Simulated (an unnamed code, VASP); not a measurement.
## Cross-check of Li3As between VASP and the unnamed code

One calculation is typed for both programs; each brings its own data sets and cutoff. How far apart do they land?

Calculated with the unnamed code; plane waves, with VASP 6.6.1 beside it; single point at LDA.

The database entry behind the starting cell is an old determination (1937), so it need not match the best structure at ambient conditions.

## 1. Starting point

The structure is hexagonal, space group P6_3/mmc (No. 194). The conventional cell has a = 4.387 Å, b = 4.387 Å, c = 7.810 Å, α = 90.00°, β = 90.00°, γ = 120.00°. As has 11 Li at 2.53 to 2.80 Å nearest. Li has 3 As at 2.53 Å and 6 Li at 2.80 Å nearest. Li has 4 Li at 2.39 to 2.80 Å and 4 As at 2.71 to 2.80 Å nearest. Farther neighbours are not listed.

## 2. VASP: single point, LDA

With cell and atoms fixed, the geometry can't cause a difference; cores, projectors, grids and the points listed under the comparison can.

Lines of VASP's logs that name or quote its potential files are left out.

Contents of INCAR:

```
SYSTEM = Li3As
PREC = Accurate
ENCUT = 650
EDIFF = 1E-07
NELM = 100
ISMEAR = 0
SIGMA = 0.01
LREAL = .FALSE.
ALGO = Normal
GGA = CA
NBANDS = 22
LORBIT = 11
LWAVE = .FALSE.
LCHARG = .FALSE.
KPAR = 4
```

Contents of POSCAR:

```
Li3As
1.0
    4.3870000000      0.0000000000      0.0000000000
   -2.1935000000      3.7992534464      0.0000000000
    0.0000000000      0.0000000000      7.8100000000
As Li
2 6
Direct
    0.3333333333      0.6666666667      0.2500000000
    0.6666666667      0.3333333333      0.7500000000
    0.0000000000      0.0000000000      0.2500000000
    0.0000000000      0.0000000000      0.7500000000
    0.3333333333      0.6666666667      0.5970000000
    0.6666666667      0.3333333333      0.0970000000
    0.3333333333      0.6666666667      0.9030000000
    0.6666666667      0.3333333333      0.4030000000
```

Contents of KPOINTS:

```
Automatic mesh
0
Gamma
6 6 3
0 0 0
```

Potentials, in the order of the species: As and Li_sv (PBE family, release 64).

Started as:

```console
$ mpirun -np 4 vasp_std
```

Numbers of over 12 decimals in the logs are rounded to 6 here.

Log:

```text
[banner, memory and clock lines left out]
running    4 mpi-ranks, on    1 nodes
 distrk:  each k-point on    1 cores,    4 groups
 distr:  one band on    1 cores,    1 groups

 POSCAR found type information on POSCAR AsLi
 POSCAR found :  2 types and       8 ions
|                                                                             |
|               ----> ADVICE to this user running VASP <----                  |
|                                                                             |
|     You enforced a specific xc type in the INCAR file but a different       |
|     [... a line on the potential file left out ...]
|     I HOPE YOU KNOW WHAT YOU ARE DOING!                                     |
|                                                                             |

 LDA part: xc-table for (Slater(with rela. corr.)+CA(PZ))
 , standard interpolation
 POSCAR, INCAR and KPOINTS ok, starting setup
 FFT: planning ... GRIDC
 FFT: planning ... GRID_SOFT
 FFT: planning ... GRID
 WAVECAR not read
 entering main loop
       N       E                     dE             d eps       ncg     rms          rms(c)
DAV:   1     0.165788165505E+03    0.16579E+03   -0.13784E+04   616   0.147E+03
DAV:   2    -0.262533144580E+01   -0.16841E+03   -0.15944E+03   666   0.346E+02
DAV:   3    -0.262397283191E+02   -0.23614E+02   -0.23429E+02  1060   0.759E+01
DAV:   4    -0.296387457246E+02   -0.33990E+01   -0.33714E+01   998   0.362E+01
DAV:   5    -0.299037896615E+02   -0.26504E+00   -0.26501E+00  1004   0.718E+00    0.428E+00
DAV:   6    -0.291904534858E+02    0.71334E+00   -0.10876E+00   742   0.416E+00    0.228E+00
DAV:   7    -0.290630144436E+02    0.12744E+00   -0.65566E-01   994   0.268E+00    0.756E-01
DAV:   8    -0.290578899946E+02    0.51244E-02   -0.10296E-01   786   0.152E+00    0.214E-01
DAV:   9    -0.290567192103E+02    0.11708E-02   -0.12837E-02   830   0.457E-01    0.161E-01
DAV:  10    -0.290567118829E+02    0.73274E-05   -0.24546E-03   834   0.254E-01    0.376E-02
DAV:  11    -0.290566870539E+02    0.24829E-04   -0.14965E-04   912   0.739E-02    0.141E-02
DAV:  12    -0.290566873160E+02   -0.26209E-06   -0.17396E-05   984   0.208E-02    0.237E-03
DAV:  13    -0.290566873169E+02   -0.88630E-09   -0.14672E-06   980   0.611E-03    0.159E-03
DAV:  14    -0.290566873361E+02   -0.19217E-07   -0.16005E-07   640   0.230E-03
   1 F= -.29056687E+02 E0= -.29056687E+02  d E =-.162530E-96
```

OUTCAR, selected parts (step 2):

```text
ion  position               nearest neighbor table
   1  0.333  0.667  0.250-   3 2.53   3 2.53   3 2.53   7 2.71   5 2.71
   2  0.667  0.333  0.750-   4 2.53   4 2.53   4 2.53   8 2.71   6 2.71
   3  0.000  0.000  0.250-   1 2.53   1 2.53   1 2.53
   4  0.000  0.000  0.750-   2 2.53   2 2.53   2 2.53
   5  0.333  0.667  0.597-   7 2.39   1 2.71
   6  0.667  0.333  0.097-   8 2.39   2 2.71
   7  0.333  0.667  0.903-   5 2.39   1 2.71
   8  0.667  0.333  0.403-   6 2.39   2 2.71

  LATTYP: Found a hexagonal cell.
 ALAT       =     4.3870000000
 C/A-ratio  =     1.7802598587

 Subroutine GETGRP returns: Found 24 space group operations
 (whereof 12 operations were pure point group operations)

The static configuration has the point symmetry D_3d.
 The point group associated with its full space group is D_6h.

 Found     14 irreducible k-points:

   k-points           NKPTS =     14   k-points in BZ     NKDIM =     14   number of bands    NBANDS=     22

   dimension x,y,z NGX =    36 NGY =   36 NGZ =   70
   dimension x,y,z NGXF=    72 NGYF=   72 NGZF=  140

   ENCUT  =  650.0 eV  47.77 Ry    6.91 a.u.   9.12  9.12 16.24*2*pi/ulx,y,z

   NELECT =      28.0000    total number of electrons

 k-points in reciprocal lattice and weights: Automatic mesh
   0.00000000  0.00000000  0.00000000       0.009
   0.16666667  0.00000000  0.00000000       0.056
   0.33333333  0.00000000  0.00000000       0.056
   0.50000000 -0.00000000  0.00000000       0.028
   0.16666667  0.16666667  0.00000000       0.056
   0.33333333  0.16666667  0.00000000       0.111
   0.33333333  0.33333333  0.00000000       0.019
   0.00000000  0.00000000  0.33333333       0.019
   0.16666667  0.00000000  0.33333333       0.111
[...]
0.33333333  0.16666667  0.33333333       0.222
   0.33333333  0.33333333  0.33333333       0.037

 average (electrostatic) potential at core
       1 -50.7281       2 -50.7281       3 -61.7481       4 -61.7481       5 -62.0280
       6 -62.0280       7 -62.0280       8 -62.0280

 E-fermi :   1.9881

 k-point     1 :       0.0000    0.0000    0.0000
  band No.  band energies     occupation
    ...
     10       1.4295      2.00000
     11       1.4295      2.00000
     12       1.5286      2.00000
     13       1.8419      2.00000
     14       1.8419      2.00000
     15       3.6058      0.00000
     16       5.2729      0.00000
     17       5.3980      0.00000
     18       5.4009      0.00000
     19       5.4009      0.00000
    ...

 k-point     2 :       0.1667    0.0000    0.0000
  band No.  band energies     occupation
    ...
     10       0.4576      2.00000
     11       0.9259      2.00000
     12       0.9451      2.00000
     13       1.4670      2.00000
     14       1.5978      2.00000
     15       4.0214      0.00000
     16       5.1988      0.00000
     17       5.5753      0.00000
     18       5.9366      0.00000
     19       6.2087      0.00000
    ...

 k-point     3 :       0.3333    0.0000    0.0000
  band No.  band energies     occupation
    ...
     10      -0.5799      2.00000
     11      -0.2102      2.00000
     12       0.3446      2.00000
     13       1.1275      2.00000
     14       1.1281      2.00000
     15       4.2316      0.00000
     16       4.4538      0.00000
     17       5.4252      0.00000
     18       5.9475      0.00000
     19       6.0540      0.00000
    ...

  Total       -2.8270129     -2.8270129     -1.3459165      0.0000000     -0.0000000     -0.0000000
  in kB      -34.7953689    -34.7953689    -16.5657750      0.0000000     -0.0000000     -0.0000000
  external PRESSURE =     -28.7188376 kB  Pullay stress =       0.0000000 kB

  energy-cutoff  :      650.00
  volume of cell :      130.17
      direct lattice vectors                 reciprocal lattice vectors
     4.387000000  0.000000000  0.000000000     0.227946205  0.131604803  0.000000000
    -2.193500000  3.799253446  0.000000000     0.000000000  0.263209605  0.000000000
     0.000000000  0.000000000  7.810000000     0.000000000  0.000000000  0.128040973

 POSITION                                       TOTAL-FORCE (eV/Angst)
 -----------------------------------------------------------------------------------
     -0.00000      2.53284      1.95250         0.000000      0.000000     -0.000000
      2.19350      1.26642      5.85750        -0.000000     -0.000000     -0.000000
      0.00000      0.00000      1.95250        -0.000000     -0.000000     -0.000000
      0.00000      0.00000      5.85750        -0.000000      0.000000     -0.000000
     -0.00000      2.53284      4.66257         0.000000     -0.000000     -0.459747
      2.19350      1.26642      0.75757         0.000000     -0.000000     -0.459747
     -0.00000      2.53284      7.05243        -0.000000      0.000000      0.459747
      2.19350      1.26642      3.14743         0.000000      0.000000      0.459747
 -----------------------------------------------------------------------------------
    total drift:                               -0.000000      0.000000      0.000000

  FREE ENERGIE OF THE ION-ELECTRON SYSTEM (eV)
  ---------------------------------------------------
  free  energy   TOTEN  =       -29.0566873361 eV

  energy  without entropy=      -29.0566873361  energy(sigma->0) =      -29.05668734

 total charge
# of ion       s       p       d       tot
------------------------------------------
    1        1.193   1.628   0.004   2.825
    2        1.193   1.628   0.004   2.825
    3        2.031   0.090   0.000   2.121
    4        2.031   0.090   0.000   2.121
    5        2.023   0.077   0.000   2.100
    6        2.023   0.077   0.000   2.100
    7        2.023   0.077   0.000   2.100
    8        2.023   0.077   0.000   2.100
--------------------------------------------------
tot         14.542   3.745   0.009  18.295

[... 3 further parts left out ...]
```

The run ends at a pressure of -2.87 GPa, with forces up to 0.46 eV/Å.

## 3. The unnamed code: single point, LDA

The unnamed code runs on its default PAW (the set named soft_2) files.

The same cell, functional (in two slightly different forms), mesh and smearing now go to the unnamed code, which takes its cutoff from its data sets.

Contents of input.yaml:

```yaml
crystal:
  lattice:
    - [4.387, 0.0, 0.0]
    - [-2.1935, 3.7992534464, 0.0]
    - [0.0, 0.0, 7.81]
  atoms:
    - { symbol: As, position: [0.3333333333, 0.6666666667, 0.25] }
    - { symbol: As, position: [0.6666666667, 0.3333333333, 0.75] }
    - { symbol: Li, position: [0.0, 0.0, 0.25] }
    - { symbol: Li, position: [0.0, 0.0, 0.75] }
    - { symbol: Li, position: [0.3333333333, 0.6666666667, 0.597] }
    - { symbol: Li, position: [0.6666666667, 0.3333333333, 0.097] }
    - { symbol: Li, position: [0.3333333333, 0.6666666667, 0.903] }
    - { symbol: Li, position: [0.6666666667, 0.3333333333, 0.403] }
hamiltonian:
  xc: lda
  pseudopotentials: { kind: paw }
kpoints:
  mp_grid: { grid: [6, 6, 3] }
scf:
  occupations: { method: gaussian, width: 0.01 }
  n_extra_bands: 6
output:
  forces: true
  stress: true
  eigenvalues: true
  write_density: true
  write_potential: true
  elf: true
  volumetric_format: npy
```

Started as:

```console
$ dft run input.yaml --threads 4 --pin off --max-ram 9216MiB --backend cpu --events-out ev --progress --plain --runs-dir out
```

Log:

```text
scf.n_extra_bands = 6 over 24 filled bands (N_el = 48.0): the run solves 30 bands
Engine: dft, aarch64-unknown-linux-gnu
Pseudopotentials: kind: paw
Pseudopotential: As, paw, valence charge 15, recommended cutoff 420 eV (normal), As.paw
Pseudopotential: Li, paw, valence charge 3, recommended cutoff 420 eV (normal), Li.paw
Functional definition: SPW92
  exchange = slater_x
  correlation = pw_c
Crystal: 8 atoms, lattice volume = 130.172 Å³
Basis set: ecut = 420 eV, 2577 PW (Γ)
Bands: 30, of which v1, the nominal top of the filled ones, is band 24 counted from 1 (23 counted from 0)
Symmetry: 24 space group operations
Space group: P63/mmc (ITA 194), of the structure as read, at distance tolerance 5.1e-5 Å
k-points: 14 of 108
Non-local potential: As, projectors of the file, l = 0: 2, l = 1: 2, l = 2: 3, l = 3: 1
Non-local potential: Li, projectors of the file, l = 0: 3, l = 1: 2, l = 2: 1
PAW form: soft (Blöchl's): semilocal exchange-correlation on the pseudo side does not see the compensation charge
PAW frozen core: As, regenerated for the run's functional, and the local potential with it (the file was generated under x = pbe(κ = 0.804, μ = 0.219515), c = pbe(β = 0.066725))
PAW one-centre angular grid: As, 590 points (default); XC on 64 Gauss nodes
PAW one-centre angular grid: Li, 110 points (default); XC on 64 Gauss nodes
Initial density: superposition of atomic densities (neutral atoms: chi_scale 0, normalization atom), corrected by the library's trained network
Initial wavefunctions: pseudopotential atomic-orbital guess
Functional: x = slater, c = lda
SCF iter   1: F=—  HF=-10763.156768 eV  |F-HF|=—  |Δ(HF+E_count)|=         —  Δρ=5.51e-3  dr2=1.45e-2  ethr=1.77e-3  ⟨swp⟩=6.0  Hψ=1690  notcnv=0
preconditioner: auto → Resta (q_TF=auto, 2.310 Å⁻¹)  ε∞=4.0  [insulator: Δε(μ)=0.847 eV  Ē_g=7.524 eV  σ=0.010 eV  W_gap=1.00  n_scr=34 (ndim 8)  ℏωp=13.0 eV  f_vac=0.001  D(μ)=0.00/eV (n_scr^D=0)  ε∞_Penn≈4.0]
SCF iter   2: F=—  HF=-10763.131460 eV  |F-HF|=—  |Δ(HF+E_count)|=   2.53e-2  Δρ=2.55e-3  dr2=3.42e-3  ethr=3.02e-5  ⟨swp⟩=2.1  Hψ=934  notcnv=0  defer=20
SCF iter   3: F=—  HF=-10763.127000 eV  |F-HF|=—  |Δ(HF+E_count)|=   4.46e-3  Δρ=4.53e-4  dr2=2.53e-4  ethr=7.14e-6  ⟨swp⟩=2.0  Hψ=800  notcnv=0  defer=20
SCF iter   4: F=—  HF=-10763.126990 eV  |F-HF|=—  |Δ(HF+E_count)|=   1.00e-5  Δρ=6.29e-5  dr2=1.12e-5  ethr=5.26e-7  ⟨swp⟩=1.0  Hψ=400  notcnv=0  defer=20
SCF iter   5: F=—  HF=-10763.126985 eV  |F-HF|=—  |Δ(HF+E_count)|=   4.49e-6  Δρ=2.03e-5  dr2=6.37e-7  ethr=2.34e-8  ⟨swp⟩=2.0  Hψ=652  notcnv=0  defer=20
SCF iter   6: F=—  HF=-10763.126985 eV  |F-HF|=—  |Δ(HF+E_count)|=   6.43e-7  Δρ=1.08e-5  dr2=1.40e-7  ethr=2.08e-10  ⟨swp⟩=10.8  Hψ=2998  notcnv=0
SCF iter   7: F=-10763.126985 eV  HF=-10763.126985 eV  |F-HF|=9.80e-10  |Δ(HF+E_count)|=   5.48e-8  Δρ=1.43e-6  dr2=4.62e-9  ethr=2.08e-10  ⟨swp⟩=6.1  Hψ=1932  notcnv=0
SCF 1 converged in 7 iterations: F = -10763.126985 eV  dr2 = 4.62e-9
  greatest PAW one-centre occupation: 1.000 electrons in one spin orbital (limit 2), on the Li atom at site 3 (counted from 0), in its partial waves of l = 0
SCF converged after 7 iterations
Free energy (F): -10763.126985 eV
Harris-Foulkes:  -10763.126985 eV  (|F-HF|=9.80e-10)
Internal energy: -10763.126985 eV  (E = F + TS)
E sigma→0 (E₀):  -10763.126985 eV
Fermi energy:    4.359970 eV
--- Per-component energies (eV) ---
  E_band       = -1086.004446
  E_kinetic    = 341.229249
  E_local      = -5066.731492  (includes V_loc(G=0)·N_el)
  E_nonlocal   = -1528.043312
  E_hartree    = 2514.428187
  E_xc         = -222.824919
  E_vxc        = -243.870663  (∫ρ·V_xc dr)
  E_paw        = -3619.904568  (= ΣΔE_a)
  E_vpaw       = 382.555899  (= ΣTr[D̂ρ^β])
  E_aug_tail   = 0.000090  (compensation charges beyond the density's cutoff)
  E_ewald      = -3185.430679
  E_core_change = 4.150460  (= ΣΔE_core)
  E_smearing   = -0.000000  (= −TS)
  E_closure    = -0.000000  (closes the sum)
  Σ components = -10763.126985   (vs F -10763.126985, Δ=0.00e0)
--- Forces (eV/Å), atoms counted from 1 ---
  atom   1  As     0.00000000    -0.00000000     0.00000000
  atom   2  As     0.00000000     0.00000000     0.00000000
  atom   3  Li    -0.00000000    -0.00000000     0.00000000
  atom   4  Li    -0.00000000     0.00000000     0.00000000
  atom   5  Li    -0.00000000    -0.00000000    -0.45992206
  atom   6  Li    -0.00000000     0.00000000    -0.45992206
  atom   7  Li    -0.00000000    -0.00000000     0.45992206
  atom   8  Li    -0.00000000     0.00000000     0.45992206
  max |Σ_I F_I| component: 8.73e-17 eV/Å
--- Stress (GPa, compression-positive) ---
       -3.585631       0.000000       0.000000
       -0.000000      -3.585631       0.000000
        0.000000       0.000000      -1.673652
  P = ⅓ Tr σ = -2.9483 GPa (-29.483 kbar)
--- Band table (eV; the first three rows and the last of 14) ---
  k-point 0: bands = [... 20 lower, 3.5375, 3.6372, 3.9479, 3.9479, 5.6869, 7.3883, 7.4804, 7.5245, ... 2 higher]
  k-point 1: bands = [... 20 lower, 3.6377, 3.6377, 3.8440, 3.8440, 6.7035, 7.2726, 7.4572, 7.4572, ... 2 higher]
  k-point 2: bands = [... 20 lower, 3.0300, 3.0553, 3.5759, 3.7050, 6.1188, 7.3000, 7.6896, 8.0527, ... 2 higher]
  k-point 13: bands = [... 20 lower, 1.3983, 1.9563, 2.8103, 2.8103, 5.6711, 7.5180, 7.7192, 7.7192, ... 2 higher]
```

Wall time 1.9 s (4 threads of Arm Neoverse V2, shared host); peak memory 0.42 GiB; 5.3 s of CPU time.

The run ends at a pressure of -2.95 GPa, with forces up to 0.46 eV/Å.

## 4. Side by side

Known differences besides the PAW data sets themselves: the two LDA forms differ slightly; the data sets hold 48 valence electrons in the unnamed code (default PAW (the set named soft_2) files) and 28 in VASP; the cutoff is 420 eV in the unnamed code and 650 eV in VASP; the unnamed code makes its cores anew for this functional, VASP keeps those of its PBE data sets. Total energies have different zeros and are not compared.

Compared:

| quantity | unnamed code | VASP | difference |
| --- | --- | --- | --- |
| pressure (GPa) | -2.95 | -2.87 | -0.08 |
| gap on the k mesh (eV) | 0.824 | 0.811 | +0.013 |

Forces (eV/Å; atoms numbered as in POSCAR):

| atom | unnamed code x, y, z | VASP x, y, z |
| --- | --- | --- |
| As1 | 0.000, 0.000, 0.000 | 0.000, 0.000, 0.000 |
| As2 | 0.000, 0.000, 0.000 | 0.000, 0.000, 0.000 |
| Li3 | 0.000, 0.000, 0.000 | 0.000, 0.000, 0.000 |
| Li4 | 0.000, 0.000, 0.000 | 0.000, 0.000, 0.000 |
| Li5 | 0.000, 0.000, -0.460 | 0.000, 0.000, -0.460 |
| Li6 | 0.000, 0.000, -0.460 | 0.000, 0.000, -0.460 |
| Li7 | 0.000, 0.000, 0.460 | 0.000, 0.000, 0.460 |
| Li8 | 0.000, 0.000, 0.460 | 0.000, 0.000, 0.460 |

The forces differ by 0.1 meV/Å r.m.s., which is 0.0 % of the r.m.s. force of 0.19 eV/Å (both taken over all components).

## 5. Results

| Quantity | Value |
| --- | --- |
| difference in gap on the k mesh (single point, LDA) | 0.013 eV |

**Reading.** The difference in gap on the k mesh is 0.013 eV (single point, LDA), within the 0.08 eV picked in this series as the mark of a large difference. Differences of this kind measure data sets and numerical settings, not the functional's error against experiment.

[Lines on the potential files, build, host, timing and source positions are cut from VASP's logs without a mark.]

[Logs are printed without paths, hosts, clocks, repeated set-up lines and the standing remarks that a program may print on its own settings, such as how far it seeks lower states.]

[Hosts, paths, dates, database ids (printed as entryN), source tags and the programs' standing remarks are cut or masked in the printed files.]
